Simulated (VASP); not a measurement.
# KBr (Pm-3m): band edges, masses and strain, part 2 of 2

The runs below take KBr at its given cell and follow the band edges through several levels. The start is a computed cell from the Materials Project.

VASP 6.6.1, plane waves and PAW; the level of theory is named at each step.

So far, least gap on mesh and path (eV): step 3 (bands on a dense mesh, LDA) 3.48; step 5 (bands with spin-orbit coupling, LDA, spin-orbit coupling) 3.46; step 8 (bands on the mesh of the strain series, LDA) 3.48.

## 10. Bands of the strained cell, strain hydrostatic -0.5 %

The gap is read at the strained, relaxed geometry.

The input, INCAR:

```
SYSTEM = KBr
PREC = Accurate
ENCUT = 400
EDIFF = 1E-06
NELM = 100
ISMEAR = 0
SIGMA = 0.02
LREAL = .FALSE.
ALGO = Normal
GGA = CA
NBANDS = 20
LORBIT = 11
LWAVE = .FALSE.
LCHARG = .FALSE.
KPAR = 4
ISIF = 2
```

The input, POSCAR:

```
KBr
1.0
    4.0232815050      0.0000000000      0.0000000000
    0.0000000000      4.0232815050      0.0000000000
    0.0000000000      0.0000000000      4.0232815050
K Br
1 1
Direct
    0.0000000000      0.0000000000      0.0000000000
    0.5000000000      0.5000000000      0.5000000000
```

The input, KPOINTS:

```
Automatic mesh
0
Gamma
8 8 8
0 0 0
```

The input, KPOINTS_OPT:

```
Line mode
16
Line-mode
Reciprocal
  0.00000000   0.00000000   0.00000000 GAMMA
  0.00000000   0.50000000   0.00000000 X

  0.00000000   0.50000000   0.00000000 X
  0.50000000   0.50000000   0.00000000 M

  0.50000000   0.50000000   0.00000000 M
  0.00000000   0.00000000   0.00000000 GAMMA

  0.00000000   0.00000000   0.00000000 GAMMA
  0.50000000   0.50000000   0.50000000 R

  0.50000000   0.50000000   0.50000000 R
  0.00000000   0.50000000   0.00000000 X

  0.50000000   0.50000000   0.00000000 M
  0.50000000   0.50000000   0.50000000 R
```

PAW data sets: K_sv and Br (LDA family, release 64).

On the command line:

```bash
mpirun -np 4 vasp_std
```

Elapsed: 14 s, on 4 MPI ranks of Intel Xeon 6975P-C (Granite Rapids), shared host; peak memory 0.64 GiB; 54 s of CPU time.

Numbers from this step:

```yaml
scf_cycles: 11
bands: 20
fermi_energy: -0.711 eV
pressure: -2.493 GPa
least_gap_on_mesh_and_path: 3.525 eV
least_direct_gap_on_mesh_and_path: 3.799 eV
```

The electronic bands at the labelled points (eV, zero at the valence-band top; v1 is the highest filled band, c1 the lowest empty one):

| point | v3 | v2 | v1 | c1 | c2 | c3 | c4 |
| --- | --- | --- | --- | --- | --- | --- | --- |
| Γ | -0.27 | -0.27 | -0.27 | 3.53 | 5.56 | 5.56 | 9.54 |
| 0.47 of the way | -1.24 | -0.26 | -0.26 | 4.64 | 5.97 | 6.59 | 9.41 |
| X | -2.07 | -0.25 | -0.25 | 6.21 | 6.89 | 7.44 | 8.71 |
| 0.53 of the way | -1.75 | -0.98 | -0.12 | 5.77 | 6.40 | 8.17 | 8.43 |
| M | -1.45 | -1.45 | 0.00 | 4.91 | 6.25 | 7.86 | 7.86 |
| 0.53 of the way | -1.23 | -0.90 | -0.21 | 5.36 | 6.31 | 7.22 | 8.66 |
| Γ | -0.27 | -0.27 | -0.27 | 3.53 | 5.56 | 5.56 | 9.54 |
| 0.53 of the way | -1.14 | -1.01 | -1.01 | 6.56 | 7.18 | 7.18 | 7.66 |
| R | -1.50 | -1.50 | -1.50 | 7.14 | 7.14 | 7.14 | 9.26 |
| 0.53 of the way | -1.66 | -0.88 | -0.76 | 6.35 | 6.87 | 7.28 | 8.28 |
| X | -2.07 | -0.25 | -0.25 | 6.21 | 6.89 | 7.44 | 8.71 |
| jump to M | -1.45 | -1.45 | 0.00 | 4.91 | 6.25 | 7.86 | 7.86 |
| 0.47 of the way | -1.47 | -1.47 | -0.77 | 5.68 | 7.48 | 7.48 | 7.66 |
| R | -1.50 | -1.50 | -1.50 | 7.14 | 7.14 | 7.14 | 9.26 |

Of the projections kept (K, Br), the largest for each band there; the rest of the weight can lie on other orbitals:

| point | v3 | v2 | v1 | c1 | c2 | c3 | c4 |
| --- | --- | --- | --- | --- | --- | --- | --- |
| Γ | Br 0.99 | Br 0.99 | Br 0.99 | Br 0.53 | K 0.84 | K 0.84 | K 0.94 |
| X | Br 0.96 | Br 0.99 | Br 0.99 | K 0.51 | K 1.00 | Br 0.57 | Br 1.00 |
| M | Br 0.95 | Br 0.95 | Br 1.00 | K 0.81 | K 0.72 | K 0.88 | K 0.88 |
| Γ | Br 0.98 | Br 0.99 | Br 0.99 | Br 0.53 | K 0.84 | K 0.84 | K 0.94 |
| R | Br 0.98 | Br 0.98 | Br 0.98 | K 0.65 | K 0.65 | K 0.65 | K 0.73 |
| X | Br 0.96 | Br 0.99 | Br 0.99 | K 0.51 | K 1.00 | Br 0.57 | Br 1.00 |

On this path the gap is indirect, 3.53 eV, with the valence top at M and the conduction bottom at Γ. The least direct gap is 3.80 eV.

## 11. Strained cell, atoms relaxed, strain hydrostatic 0.5 %

Edit INCAR of step 10 so:

```diff
@@ -10,3 +10,3 @@
 GGA = CA
-NBANDS = 20
+NBANDS = 14
 LORBIT = 11
@@ -15,2 +15,5 @@
 KPAR = 4
+IBRION = 2
+NSW = 30
 ISIF = 2
+EDIFFG = -0.003
```

The input, POSCAR:

```
KBr
1.0
    4.0637164950      0.0000000000      0.0000000000
    0.0000000000      4.0637164950      0.0000000000
    0.0000000000      0.0000000000      4.0637164950
K Br
1 1
Direct
    0.0000000000      0.0000000000      0.0000000000
    0.5000000000      0.5000000000      0.5000000000
```

KPOINTS is that of step 10.

On the command line:

```bash
mpirun -np 4 vasp_std
```

It took 5.4 s on 4 MPI ranks; peak memory 0.57 GiB.

The forces vanish from the start, and no atom moves.

## 12. Bands of the strained cell, strain hydrostatic 0.5 %

Edit INCAR of step 11 so:

```diff
@@ -10,3 +10,3 @@
 GGA = CA
-NBANDS = 14
+NBANDS = 20
 LORBIT = 11
@@ -15,5 +15,2 @@
 KPAR = 4
-IBRION = 2
-NSW = 30
 ISIF = 2
-EDIFFG = -0.003
```

POSCAR is that of step 11.

KPOINTS is that of step 11.

KPOINTS_OPT is that of step 10.

On the command line:

```bash
mpirun -np 4 vasp_std
```

Wall time 16 s (4 MPI ranks); peak memory 0.65 GiB.

The run ends at a pressure of -2.79 GPa.

## 13. Strained cell, atoms relaxed, strain along x -0.5 %

Edit INCAR of step 12 so:

```diff
@@ -10,3 +10,3 @@
 GGA = CA
-NBANDS = 20
+NBANDS = 14
 LORBIT = 11
@@ -15,2 +15,5 @@
 KPAR = 4
+IBRION = 2
+NSW = 30
 ISIF = 2
+EDIFFG = -0.003
```

The input, POSCAR:

```
KBr
1.0
    4.0232815050      0.0000000000      0.0000000000
    0.0000000000      4.0434990000      0.0000000000
    0.0000000000      0.0000000000      4.0434990000
K Br
1 1
Direct
    0.0000000000      0.0000000000      0.0000000000
    0.5000000000      0.5000000000      0.5000000000
```

KPOINTS is that of step 12.

On the command line:

```bash
mpirun -np 4 vasp_std
```

Run time: 10 s. Hardware: 4 MPI ranks; peak memory 0.66 GiB; 37 s of CPU time.

The run keeps the 16 symmetry operations of its start, so it cannot find a distortion of lower symmetry.

The forces vanish from the start, and no atom moves.

## 14. Bands of the strained cell, strain along x -0.5 %

Edit INCAR of step 13 so:

```diff
@@ -10,3 +10,3 @@
 GGA = CA
-NBANDS = 14
+NBANDS = 20
 LORBIT = 11
@@ -15,5 +15,2 @@
 KPAR = 4
-IBRION = 2
-NSW = 30
 ISIF = 2
-EDIFFG = -0.003
```

POSCAR is that of step 13.

KPOINTS is that of step 13.

The input, KPOINTS_OPT:

```
Line mode
16
Line-mode
Reciprocal
  0.00000000   0.00000000   0.00000000 GAMMA
  0.00000000   0.00000000   0.50000000 X

  0.00000000   0.00000000   0.50000000 X
  0.00000000   0.50000000   0.50000000 M

  0.00000000   0.50000000   0.50000000 M
  0.00000000   0.00000000   0.00000000 GAMMA

  0.00000000   0.00000000   0.00000000 GAMMA
  0.50000000   0.00000000   0.00000000 Z

  0.50000000   0.00000000   0.00000000 Z
  0.50000000   0.00000000   0.50000000 R

  0.50000000   0.00000000   0.50000000 R
  0.50000000   0.50000000   0.50000000 A

  0.50000000   0.50000000   0.50000000 A
  0.50000000   0.00000000   0.00000000 Z

  0.00000000   0.00000000   0.50000000 X
  0.50000000   0.00000000   0.50000000 R

  0.00000000   0.50000000   0.50000000 M
  0.50000000   0.50000000   0.50000000 A
```

On the command line:

```bash
mpirun -np 4 vasp_std
```

It took 26 s on 4 MPI ranks; peak memory 0.87 GiB; 100 s of CPU time.

The electronic bands at the labelled points (eV, zero at the valence-band top; v1 is the highest filled band, c1 the lowest empty one):

| point | v3 | v2 | v1 | c1 | c2 | c3 | c4 |
| --- | --- | --- | --- | --- | --- | --- | --- |
| Γ | -0.30 | -0.30 | -0.27 | 3.48 | 5.55 | 5.57 | 9.48 |
| 0.47 of the way | -1.24 | -0.29 | -0.26 | 4.58 | 5.97 | 6.55 | 9.36 |
| X | -2.05 | -0.28 | -0.24 | 6.15 | 6.87 | 7.36 | 8.70 |
| 0.47 of the way | -1.80 | -0.87 | -0.14 | 5.95 | 6.39 | 7.90 | 8.59 |
| M | -1.45 | -1.45 | 0.00 | 4.88 | 6.25 | 7.87 | 7.87 |
| 0.47 of the way | -1.33 | -1.02 | -0.18 | 5.55 | 6.29 | 7.58 | 8.49 |
| Γ | -0.30 | -0.30 | -0.27 | 3.48 | 5.55 | 5.57 | 9.48 |
| 0.47 of the way | -1.23 | -0.28 | -0.28 | 4.58 | 5.96 | 6.59 | 9.37 |
| Z | -2.06 | -0.27 | -0.27 | 6.15 | 6.89 | 7.38 | 8.69 |
| 0.47 of the way | -1.80 | -0.86 | -0.16 | 5.97 | 6.37 | 7.90 | 8.56 |
| R | -1.46 | -1.44 | -0.02 | 4.89 | 6.21 | 7.82 | 7.83 |
| 0.47 of the way | -1.47 | -1.46 | -0.78 | 5.66 | 7.44 | 7.45 | 7.60 |
| A | -1.50 | -1.49 | -1.49 | 7.10 | 7.10 | 7.11 | 9.19 |
| 0.47 of the way | -1.60 | -1.01 | -0.89 | 6.25 | 6.87 | 7.39 | 8.15 |
| Z | -2.06 | -0.27 | -0.27 | 6.15 | 6.89 | 7.38 | 8.69 |
| jump to X | -2.05 | -0.28 | -0.24 | 6.15 | 6.87 | 7.36 | 8.70 |
| 0.53 of the way | -1.73 | -0.98 | -0.14 | 5.76 | 6.36 | 8.11 | 8.38 |
| R | -1.46 | -1.44 | -0.02 | 4.89 | 6.21 | 7.82 | 7.83 |
| jump to M | -1.45 | -1.45 | 0.00 | 4.88 | 6.25 | 7.87 | 7.87 |
| 0.53 of the way | -1.47 | -1.47 | -0.92 | 5.87 | 7.39 | 7.39 | 7.96 |
| A | -1.50 | -1.49 | -1.49 | 7.10 | 7.10 | 7.11 | 9.19 |

Of the projections kept (K, Br), the largest for each band there; the rest of the weight can lie on other orbitals:

| point | v3 | v2 | v1 | c1 | c2 | c3 | c4 |
| --- | --- | --- | --- | --- | --- | --- | --- |
| Γ | Br 0.99 | Br 0.99 | Br 0.99 | Br 0.53 | K 0.84 | K 0.85 | K 0.94 |
| X | Br 0.96 | Br 0.99 | Br 0.99 | K 0.51 | K 1.00 | Br 0.58 | Br 1.00 |
| M | Br 0.95 | Br 0.95 | Br 1.00 | K 0.81 | K 0.72 | K 0.88 | K 0.88 |
| Γ | Br 0.99 | Br 0.99 | Br 0.99 | Br 0.53 | K 0.84 | K 0.85 | K 0.94 |
| Z | Br 0.96 | Br 0.99 | Br 0.99 | K 0.52 | K 1.00 | Br 0.58 | Br 1.00 |
| R | Br 0.95 | Br 0.95 | Br 1.00 | K 0.81 | K 0.73 | K 0.88 | K 0.88 |

On this path the gap is indirect, 3.48 eV, with the valence top at M and the conduction bottom at Γ. The least direct gap is 3.75 eV.

## 15. Strained cell, atoms relaxed, strain along x 0.5 %

Edit INCAR of step 14 so:

```diff
@@ -10,3 +10,3 @@
 GGA = CA
-NBANDS = 20
+NBANDS = 14
 LORBIT = 11
@@ -15,2 +15,5 @@
 KPAR = 4
+IBRION = 2
+NSW = 30
 ISIF = 2
+EDIFFG = -0.003
```

Edit POSCAR of step 14 so:

```diff
@@ -2,3 +2,3 @@
 1.0
-    4.0232815050      0.0000000000      0.0000000000
+    4.0637164950      0.0000000000      0.0000000000
     0.0000000000      4.0434990000      0.0000000000
```

KPOINTS is that of step 14.

On the command line:

```bash
mpirun -np 4 vasp_std
```

Wall time 9.4 s (4 MPI ranks); peak memory 0.64 GiB.

The forces vanish from the start, and no atom moves.

## 16. Bands of the strained cell, strain along x 0.5 %

Edit INCAR of step 15 so:

```diff
@@ -10,3 +10,3 @@
 GGA = CA
-NBANDS = 14
+NBANDS = 20
 LORBIT = 11
@@ -15,5 +15,2 @@
 KPAR = 4
-IBRION = 2
-NSW = 30
 ISIF = 2
-EDIFFG = -0.003
```

POSCAR is that of step 15.

KPOINTS is that of step 15.

KPOINTS_OPT is that of step 14.

On the command line:

```bash
mpirun -np 4 vasp_std
```

Wall time 25 s (4 MPI ranks); peak memory 0.83 GiB.

The run ends at a pressure of -2.70 GPa.

## 17. Deformation of the gap

This step: gap under strain, LDA; plane waves and PAW (VASP 6.6.1).

The slopes are differences of the gaps above.

No new run; the numbers come from the runs before.

Linear strain along the axis, or along all three; slopes differ where strain splits an edge or moves it to another point. Gap under strain:

| strain | gap at -0.5 % (eV) | gap unstrained (eV) | gap at +0.5 % (eV) | slope under compression (eV per unit strain) | slope under tension (eV per unit strain) |
| --- | --- | --- | --- | --- | --- |
| hydrostatic | 3.525 | 3.481 | 3.438 | -8.82 | -8.5 |
| along x | 3.48 | 3.481 | 3.459 | 0.26 | -4.42 |

## 18. Orbitals for bands with HSE06

This step: PBE; plane waves and PAW (K_sv, Br) (VASP 6.6.1).

The hybrid starts from PBE orbitals, which saves many expensive cycles.

The input, INCAR:

```
SYSTEM = KBr
PREC = Accurate
ENCUT = 400
EDIFF = 1E-05
NELM = 100
ISMEAR = 0
SIGMA = 0.02
LREAL = .FALSE.
ALGO = Normal
GGA = PE
NBANDS = 14
LORBIT = 11
LWAVE = .TRUE.
LCHARG = .FALSE.
KPAR = 4
```

Edit POSCAR of step 16 so:

```diff
@@ -2,3 +2,3 @@
 1.0
-    4.0637164950      0.0000000000      0.0000000000
+    4.0434990000      0.0000000000      0.0000000000
     0.0000000000      4.0434990000      0.0000000000
```

The input, KPOINTS:

```
Automatic mesh
0
Gamma
4 4 4
0 0 0
```

On the command line:

```bash
mpirun -np 4 vasp_std
```

It took 3.2 s on 4 MPI ranks; peak memory 0.57 GiB; 9.5 s of CPU time.

The PAW data sets were made with LDA, a small mismatch for this functional.

A gap read on the k-mesh alone can miss the band edges.

This step gave:

- bands: 14
- irreducible k-points: 10
- symmetry operations: 48
- free energy (TOTEN): -6.053 eV
- Fermi energy: -0.5309 eV
- pressure: -0.03312 GPa
- gap on the k-mesh: 3.862 eV
- least direct gap on the k-mesh: 4.122 eV

At this level the gap is 3.86 eV on the k-mesh of the self-consistent run, which can miss the band edges.

## 19. Bands with HSE06

This step: HSE06; plane waves and PAW (K_sv, Br) (VASP 6.6.1).

A quarter of screened exact exchange corrects much of the semilocal gap error; its cost forces a coarser mesh.

The input, INCAR:

```
SYSTEM = KBr
PREC = Accurate
ENCUT = 400
EDIFF = 1E-06
NELM = 100
ISMEAR = 0
SIGMA = 0.02
LREAL = .FALSE.
ALGO = Normal
LHFCALC = .TRUE.
AEXX = 0.25
GGA = PE
HFSCREEN = 0.2
LASPH = .TRUE.
NBANDS = 14
PRECFOCK = Fast
LORBIT = 11
LWAVE = .FALSE.
LCHARG = .FALSE.
KPAR = 4
ISIF = 2
```

POSCAR is that of step 18.

KPOINTS is that of step 18.

The input, KPOINTS_OPT:

```
Line mode
8
Line-mode
Reciprocal
  0.00000000   0.00000000   0.00000000 GAMMA
  0.00000000   0.50000000   0.00000000 X

  0.00000000   0.50000000   0.00000000 X
  0.50000000   0.50000000   0.00000000 M

  0.50000000   0.50000000   0.00000000 M
  0.00000000   0.00000000   0.00000000 GAMMA

  0.00000000   0.00000000   0.00000000 GAMMA
  0.50000000   0.50000000   0.50000000 R

  0.50000000   0.50000000   0.50000000 R
  0.00000000   0.50000000   0.00000000 X

  0.50000000   0.50000000   0.00000000 M
  0.50000000   0.50000000   0.50000000 R
```

The run starts from files that an earlier step left in the folder.

On the command line:

```bash
mpirun -np 4 vasp_std
```

The job ended after 2.4 min (4 MPI ranks; peak memory 1.1 GiB; 9.5 min of CPU time).

The k-mesh is coarse for exact exchange; levels may shift by about 0.1 eV on a finer one.

This step gave:

```
SCF cycles                        : 9
free energy (TOTEN)               : -7.047 eV
Fermi energy                      : -1.283 eV
pressure                          : -0.3549 GPa
least gap on mesh and path        : 5.043 eV
least direct gap on mesh and path : 5.323 eV
```

Electronic bands along the path, in eV, zero at the valence-band top; v1 is the highest filled band, c1 the lowest empty one:

| point | v3 | v2 | v1 | c1 | c2 | c3 | c4 |
| --- | --- | --- | --- | --- | --- | --- | --- |
| Γ | -0.28 | -0.28 | -0.28 | 5.04 | 7.14 | 7.14 | 11.35 |
| 0.43 of the way | -1.09 | -0.26 | -0.26 | 5.99 | 7.51 | 8.04 | 11.21 |
| X | -2.05 | -0.24 | -0.24 | 7.71 | 8.63 | 9.03 | 10.16 |
| 0.43 of the way | -1.84 | -0.79 | -0.15 | 7.71 | 7.98 | 9.49 | 10.41 |
| M | -1.49 | -1.49 | 0.00 | 6.44 | 7.85 | 9.54 | 9.54 |
| 0.43 of the way | -1.35 | -1.09 | -0.16 | 7.22 | 7.89 | 9.49 | 10.11 |
| Γ | -0.28 | -0.28 | -0.28 | 5.04 | 7.14 | 7.14 | 11.35 |
| 0.43 of the way | -1.02 | -0.82 | -0.82 | 7.42 | 8.60 | 8.60 | 10.09 |
| R | -1.51 | -1.51 | -1.51 | 8.61 | 8.61 | 8.61 | 11.04 |
| 0.57 of the way | -1.71 | -0.79 | -0.69 | 7.97 | 8.48 | 8.78 | 9.96 |
| X | -2.05 | -0.24 | -0.24 | 7.71 | 8.63 | 9.03 | 10.16 |
| jump to M | -1.49 | -1.49 | 0.00 | 6.44 | 7.85 | 9.54 | 9.54 |
| 0.57 of the way | -1.50 | -1.50 | -1.00 | 7.55 | 8.91 | 8.91 | 9.83 |
| R | -1.51 | -1.51 | -1.51 | 8.61 | 8.61 | 8.61 | 11.04 |

Of the projections kept (K, Br), the largest for each band there; the rest of the weight can lie on other orbitals:

| point | v3 | v2 | v1 | c1 | c2 | c3 | c4 |
| --- | --- | --- | --- | --- | --- | --- | --- |
| Γ | Br 0.99 | Br 0.99 | Br 0.99 | Br 0.55 | K 0.82 | K 0.82 | K 0.93 |
| X | Br 0.97 | Br 0.99 | Br 0.99 | Br 0.53 | K 1.00 | Br 0.57 | Br 1.00 |
| M | Br 0.96 | Br 0.96 | Br 1.00 | K 0.78 | K 0.70 | K 0.86 | K 0.86 |
| Γ | Br 0.99 | Br 0.99 | Br 0.99 | Br 0.55 | K 0.82 | K 0.82 | K 0.93 |
| R | Br 0.98 | Br 0.98 | Br 0.98 | K 0.61 | K 0.61 | K 0.61 | K 0.74 |
| X | Br 0.97 | Br 0.99 | Br 0.99 | Br 0.53 | K 1.00 | Br 0.57 | Br 1.00 |

At this level the gap is 5.04 eV.

## 20. Results

```json
{
  "gap, LDA": "3.48 eV",
  "gap with spin-orbit coupling": "3.46 eV",
  "gap, HSE06 without spin-orbit coupling": "5.04 eV",
  "electron masses, over edge bands and x, y, z, with spin-orbit coupling": "0.32 to 0.32 electron masses",
  "hole masses, over edge bands and x, y, z, with spin-orbit coupling": "0.48 to 3.5 electron masses",
  "mean electronic dielectric constant": "2.90"
}
```

In words: In this Pm-3m structure, which need not be the stable phase, the LDA gap is 3.48 eV and indirect; the smallest direct gap is 3.75 eV. Spin-orbit coupling changes the gap by -0.02 eV. HSE06, on a coarser mesh, gives 5.04 eV, 1.56 eV more. The two step lengths give masses within 33 % of each other, so some bands are far from parabolic or cross near the edge, and a single mass describes them poorly. Stretching all axes by 0.5 % moves the gap by -42 meV. Where a small direct gap sets a mass, a semilocal functional that makes the gap too small makes the mass too light; phonons, excitons and temperature are left out.

[Lines on the potential files, build, host, timing and source positions are cut from VASP's logs without a mark.]

[Logs are printed without paths, hosts, clocks, repeated set-up lines and the standing remarks that a program may print on its own settings, such as how far it seeks lower states.]

[Hosts, paths, dates, database ids (printed as entryN), source tags and the programs' standing remarks are cut or masked in the printed files.]

[In band tables of VASP the shares of atoms and orbitals are scaled to a sum of 1 inside the atoms' spheres.]
